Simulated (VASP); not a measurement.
A run of VASP 6.6.1:

Contents of POSCAR:

```
LaTe
1.0
    0.0000000000      3.2180000000      3.2180000000
    3.2180000000      0.0000000000      3.2180000000
    3.2180000000      3.2180000000      0.0000000000
La Te
1 1
Direct
    0.0000000000      0.0000000000      0.0000000000
    0.5000000000      0.5000000000      0.5000000000
```

File INCAR.step1:

```
SYSTEM = LaTe
  ALGO = Normal
  EDIFF = 1E-5
  ENCUT = 600
  GGA = PE
  ISMEAR = -1
  LASPH = .TRUE.
  LCHARG = .FALSE.
  LREAL = .FALSE.
  LWAVE = .TRUE.
  NELM = 60
  PREC = Accurate
  SIGMA = 0.05
```

File INCAR.step2:

```
SYSTEM = LaTe
  AEXX = 0.25
  ALGO = Normal
  EDIFF = 1E-6
  EDIFFG = -0.01
  ENCUT = 600
  GGA = PE
  IBRION = 2
  ISIF = 3
  ISMEAR = -1
  ISTART = 1
  LASPH = .TRUE.
  LCHARG = .FALSE.
  LHFCALC = .TRUE.
  LREAL = .FALSE.
  LWAVE = .FALSE.
  NELM = 60
  NSW = 40
  PREC = Accurate
  PRECFOCK = Fast
  SIGMA = 0.05
```

File KPOINTS:

```
k-points
0
G
  4 4 4
  0 0 0
```

Potentials or basis: VASP PAW PBE potentials, release 64 (La, Te).

Run with:

```sh
$ cat potpaw_PBE.64/La/POTCAR potpaw_PBE.64/Te/POTCAR > POTCAR
$ cp INCAR.step1 INCAR
$ mpirun -np 1 vasp_std > vasp.out
$ cp INCAR.step2 INCAR
$ mpirun -np 1 vasp_std > vasp.out
```

Hardware: 1 thread of Intel(R) Xeon(R) Platinum 8259CL CPU @ 2.50GHz (Skylake/Cascade Lake) (shared host).

Task: How long does it take, and how much memory?

Result: Run time: 11 min on 1 thread of Intel(R) Xeon(R) Platinum 8259CL CPU @ 2.50GHz (Skylake/Cascade Lake), with other jobs on the host, peak memory 0.22 GiB. Counts: scf iterations 26, k points 8, ion steps 3.
